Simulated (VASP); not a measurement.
# BePd (Pm-3m) in VASP: a series of runs

Runs on BePd. Level: r2SCAN. Tasks: single point, relaxation of cell and atoms.

All numbers are computed with VASP 6.6.1; they aren't measurements. Logs are shortened: lines on timing, memory, paths and dates and some standing lists are left out, and cuts for length are marked.

## Step 1: The cell of the first run

It takes space group Pm-3m (No. 221, cubic). Conventional cell: a = 2.812 Å, b = 2.812 Å, c = 2.812 Å, α = 90.00°, β = 90.00°, γ = 90.00°. Be (site symmetry m-3m) has 8 Pd at 2.44 Å and 6 Be at 2.81 Å within 3.2 Å. Pd (site symmetry m-3m) has 8 Be at 2.44 Å and 6 Pd at 2.81 Å within 3.2 Å.

## Step 2: Single point, r2SCAN

POSCAR

```
BePd
1.0
    2.8124615277      0.0000000000      0.0000000000
    0.0000000000      2.8124615277      0.0000000000
    0.0000000000      0.0000000000      2.8124615277
Be Pd
1 1
Direct
    0.0000000000      0.0000000000      0.0000000000
    0.5000000000      0.5000000000      0.5000000000
```

INCAR.step1

```
  PREC = Accurate
  ENCUT = 520
  ISMEAR = 0
  SIGMA = 0.1
  LREAL = F
  LASPH = T
  NELM = 100
  NBANDS = 13
  GGA = PE
  ALGO = Normal
  EDIFF = 1E-4
  LWAVE = T
  LCHARG = F
```

INCAR.step2

```
  PREC = Accurate
  ENCUT = 520
  EDIFF = 1E-6
  ISMEAR = 0
  SIGMA = 0.1
  LREAL = F
  LASPH = T
  NELM = 100
  ALGO = Normal
  ISIF = 2
  LWAVE = F
  LCHARG = F
  METAGGA = R2SCAN
  LMIXTAU = T
  NBANDS = 13
  ISTART = 1
```

KPOINTS

```
regular mesh
0
Gamma
  20 20 20
```

Potentials or basis: VASP PAW PBE potentials, release 64 (Be, Pd).

On the command line:

```sh
$ cat potpaw_PBE.64/Be/POTCAR potpaw_PBE.64/Pd/POTCAR > POTCAR
$ cp INCAR.step1 INCAR
$ mpirun -np 1 vasp_std > vasp.out
$ cp INCAR.step2 INCAR
$ mpirun -np 1 vasp_std > vasp.out
```

OUTCAR:

```text
PREC = Accurate
   ENCUT = 520
   EDIFF = 1E-6
   ISMEAR = 0
   LREAL = F
   LASPH = T
   NELM = 100
   ISIF = 2
   METAGGA = R2SCAN
   ISTART = 1

 ion  position               nearest neighbor table
   1  0.000  0.000  0.000-   2 2.44   2 2.44   2 2.44   2 2.44   2 2.44   2 2.44   2 2.44   2 2.44

   2  0.500  0.500  0.500-   1 2.44   1 2.44   1 2.44   1 2.44   1 2.44   1 2.44   1 2.44   1 2.44

  LATTYP: Found a simple cubic cell.
 ALAT       =     2.8124615277

  Lattice vectors:

 A1 = (   2.8124615277,   0.0000000000,   0.0000000000)
 A2 = (   0.0000000000,   2.8124615277,   0.0000000000)
 A3 = (   0.0000000000,   0.0000000000,   2.8124615277)

Analysis of symmetry for initial positions (statically):
=====================================================================
 Subroutine PRICEL returns:
 Original cell was already a primitive cell.

 Routine SETGRP: Setting up the symmetry group for a
 simple cubic supercell.

 Subroutine GETGRP returns: Found 48 space group operations
 (whereof 48 operations were pure point group operations)
 out of a pool of 48 trial point group operations.

The static configuration has the point symmetry O_h .

Analysis of symmetry for dynamics (positions and initial velocities):
=====================================================================
 Subroutine PRICEL returns:
 Original cell was already a primitive cell.

 Routine SETGRP: Setting up the symmetry group for a
 simple cubic supercell.

 Subroutine GETGRP returns: Found 48 space group operations
 (whereof 48 operations were pure point group operations)
 out of a pool of 48 trial point group operations.

The dynamic configuration has the point symmetry O_h .

 Subroutine INISYM returns: Found 48 space group operations
 (whereof 48 operations are pure point group operations),
 and found     1 'primitive' translations

----------------------------------------------------------------------------------------

                                     Primitive cell

  volume of cell :      22.2464

  direct lattice vectors                    reciprocal lattice vectors
     2.812461528  0.000000000  0.000000000     0.355560419  0.000000000  0.000000000
     0.000000000  2.812461528  0.000000000     0.000000000  0.355560419  0.000000000
     0.000000000  0.000000000  2.812461528     0.000000000  0.000000000  0.355560419

  length of vectors
     2.812461528  2.812461528  2.812461528     0.355560419  0.355560419  0.355560419

  position of ions in fractional coordinates (direct lattice)
     0.000000000  0.000000000  0.000000000
[... 89 lines left out ...]
   NELECT =      12.0000    total number of electrons
   NUPDOWN=      -1.0000    fix difference up-down
   EMIN   =  10.00;   EMAX   =-10.00  energy-range for DOS
   EFERMI =   0.00;   METHOD = LEGACY
   ISMEAR =     0;   SIGMA  =   0.10  broadening in eV -4-tet -1-fermi 0-gaus
   EFERMI_NEDOS =   21; number of points for ismear=-14 and -15
   IALGO  =     38    algorithm
   IMIX   =      4    mixing-type and parameters
     AMIX     =   0.40;   BMIX     =  1.00
     AMIX_MAG =   1.60;   BMIX_MAG =  1.00
  volume/ion in A,a.u.               =      11.12        75.06
  Fermi-wavevector in a.u.,A,eV,Ry     =   1.332648  2.518339 24.163262  1.775950
  Thomas-Fermi vector in A             =   2.461566
   LORBIT       =      0    0 simple, 1 ext, 2 COOP (PROOUT), +10 PAW based schemes
   METAGGA = R2SCAN    functional components
   LHFCALC =     F    Hartree Fock is set to
   AEXX    =    0.0000 exact exchange contribution
   IVDW    =     0    specifies the selected vdW correction
   LEPSILON=     F    determine dielectric tensor
   LRPA    =     F    only Hartree local field effects (RPA)
 non-spin polarized calculation
 Gauss-broadening in eV      SIGMA  =   0.10
  energy-cutoff  :      520.00
  volume of cell :       22.25
 maximum number of plane-waves:       624
 NGX is ok and might be reduce to    24
   NGX = 11   NGY = 11   NGZ = 11

 number of electron      12.0000003 magnetization

 Free energy of the ion-electron system (eV)
  ---------------------------------------------------
  ext. energy  EPLUGINS =         0.00000000
  ---------------------------------------------------
  free energy    TOTEN  =       -28.46077386 eV

  energy without entropy =      -28.45634685  energy(sigma->0) =      -28.45856035

 E-fermi :   9.8595     XC(G=0): -13.4592

 val. band max:        9.8443171835   @ k =   0.4500   0.3000   0.3000
 cond. band min:       9.8772797957   @ k =   0.5000   0.1500   0.1500
 fundamental gap:      0.0329626122
 Fermi energy:         9.8595287610

 k-point     1 :       0.0000    0.0000    0.0000
  band No.  band energies     occupation
      1      -0.4175      2.00000
      2       3.9998      2.00000
      3       3.9998      2.00000
      4       7.3614      2.00000
      5       7.3614      2.00000
      6       7.3614      2.00000
      7      15.7253      0.00000
      8      15.7253      0.00000
      9      15.7253      0.00000
     10      24.6107      0.00000
     11      24.6107      0.00000
     12      27.8451      0.00000
     13      30.8062      0.00000
[... 354 lines left out ...]
  band No.  band energies     occupation
      1       0.5581      2.00000
      2       4.2527      2.00000
      3       4.4401      2.00000
      4       6.5237      2.00000
      5       6.7347      2.00000
      6       7.2619      2.00000
      7      13.4220      0.00000
      8      16.3478      0.00000
      9      17.4089      0.00000
     10      24.0274      0.00000
     11      26.5656      0.00000
     12      28.4157      0.00000
     13      30.5299      0.00000

 [... further k-points ...]

------------------------ aborting loop because EDIFF is reached ----------------------------------------

  FORCE on cell =-STRESS in cart. coord.  units (eV):
  Direction    XX          YY          ZZ          XY          YZ          ZX
  --------------------------------------------------------------------------------------
  -------------------------------------------------------------------------------------
  Total        0.0657266      0.0657266      0.0657266     -0.0000000     -0.0000000      0.0000000
  in kB        4.7336028      4.7336028      4.7336028     -0.0000000     -0.0000000      0.0000000
  external PRESSURE =       4.7336028 kB  Pullay stress =       0.0000000 kB

 VOLUME and BASIS-vectors are now :
 -----------------------------------------------------------------------------
  energy-cutoff  :      520.00
  volume of cell :       22.25
      direct lattice vectors                 reciprocal lattice vectors
     2.812461528  0.000000000  0.000000000     0.355560419  0.000000000  0.000000000
     0.000000000  2.812461528  0.000000000     0.000000000  0.355560419  0.000000000
     0.000000000  0.000000000  2.812461528     0.000000000  0.000000000  0.355560419

 POSITION                                       TOTAL-FORCE (eV/Angst)
 -----------------------------------------------------------------------------------
      0.00000      0.00000      0.00000         0.000000      0.000000      0.000000
      1.40623      1.40623      1.40623         0.000000      0.000000      0.000000
 -----------------------------------------------------------------------------------
    total drift:                                0.000000     -0.000000     -0.000000

  FREE ENERGIE OF THE ION-ELECTRON SYSTEM (eV)
  ---------------------------------------------------
  free  energy   TOTEN  =       -28.4607738556 eV

  energy  without entropy=      -28.4563468504  energy(sigma->0) =      -28.45856035
```

Wall time 3.9 min (1 thread of Intel Xeon Platinum 8259CL at 2.50GHz (Skylake/Cascade Lake), shared host); peak memory 0.22 GiB.

What came out:

- Free energy: -28.4608 eV
- Pressure: 0.5 GPa
- Band gap on the k mesh: zero (bands 6 and 7 overlap by 6.56 eV)

Caveat: the PAW data sets were made with another functional, which shifts forces and pressure a little.

## Step 3: Relaxation of cell and atoms, r2SCAN

This run uses another cell than the first one, of 11.34 Å³/atom.

POSCAR

```
BePd
1.0
    2.8305084222      0.0000000000      0.0000000000
    0.0000000000      2.8305084222      0.0000000000
    0.0000000000      0.0000000000      2.8305084222
Be Pd
1 1
Direct
    0.0000000000      0.0000000000      0.0000000000
    0.5000000000      0.5000000000      0.5000000000
```

INCAR.step1

```
PREC = Accurate
ENCUT = 600
ISMEAR = 0
SIGMA = 0.1
LREAL = F
LASPH = T
NELM = 100
GGA = PE
ALGO = Normal
EDIFF = 1E-4
LWAVE = T
LCHARG = F
```

INCAR.step2

```
PREC = Accurate
ENCUT = 600
EDIFF = 1E-6
ISMEAR = 0
SIGMA = 0.1
LREAL = F
LASPH = T
NELM = 100
ALGO = Normal
ISIF = 3
LWAVE = F
LCHARG = F
METAGGA = R2SCAN
LMIXTAU = T
IBRION = 2
NSW = 70
EDIFFG = -0.02
ISTART = 1
```

KPOINTS

```
Automatic mesh
0
Gamma
  20 20 20
```

Potentials or basis: VASP PAW PBE potentials, release 64 (Be, Pd).

On the command line:

```sh
$ cat potpaw_PBE.64/Be/POTCAR potpaw_PBE.64/Pd/POTCAR > POTCAR
$ cp INCAR.step1 INCAR
$ mpirun -np 1 vasp_std > vasp.out
$ cp INCAR.step2 INCAR
$ mpirun -np 1 vasp_std > vasp.out
```

Run time: 7.5 min. Hardware: 1 thread of Intel Xeon Platinum 8259CL at 2.50GHz (Skylake/Cascade Lake), shared host; peak memory 0.23 GiB.

It converged, with:

```
Free energy                           : -28.4602 eV
Relaxed volume                        : 11.15 Å³/atom
Relaxed cell                          : a = 2.815 Å, b = 2.815 Å, c = 2.815 Å, α = 90.00°, β = 90.00°, γ = 90.00°
Space group after relaxing (to 0.1 Å) : Pm-3m (No. 221)
Energy gained by relaxing             : 1.8 meV/atom
Ionic steps                           : 3
Pressure after relaxing               : 0.0 GPa
Band gap on the k mesh                : zero (bands 6 and 7 overlap by 6.55 eV)
```

The path:
```tsv
step	energy change (eV)	largest force (eV/Å)	pressure (GPa)	volume (Å³)
1	0.0000	0.0000	-3.01	22.68
2	-0.0009	0.0000	2.79	21.99
3	-0.0036	0.0000	0.01	22.30
```

Final structure:
```
Be Pd
1.0
     2.81470    0.00000    0.00000
     0.00000    2.81470    0.00000
     0.00000    0.00000    2.81470
Be Pd
1 1
Direct
  0.00000 0.00000 0.00000
  0.50000 0.50000 0.50000
```

Levels at points of the mesh, in eV from the Fermi level:
| k point | band 3 | band 4 | band 5 | band 6 | band 7 | band 8 | band 9 | band 10 |
| --- | --- | --- | --- | --- | --- | --- | --- | --- |
| (0.00, 0.00, 0.00) | -5.84 | -2.49 | -2.49 | -2.49 | 5.86 | 5.86 | 5.86 | 14.73 |
| (0.50, 0.00, 0.00) | -5.06 | -4.09 | -4.09 | -2.34 | -0.03 | 11.04 | 11.04 | 11.83 |
| (0.50, 0.50, 0.00) | -3.55 | -3.55 | -1.96 | -1.96 | -1.39 | 5.78 | 6.28 | 9.62 |
| (0.50, 0.50, 0.50) | -6.75 | -1.31 | -1.31 | 5.11 | 5.91 | 5.91 | 5.91 | 7.06 |

Caveat: the PAW data sets were made with another functional, which shifts forces and pressure a little.

The gap in the log of VASP goes by the Fermi energy; the results here count the filled bands.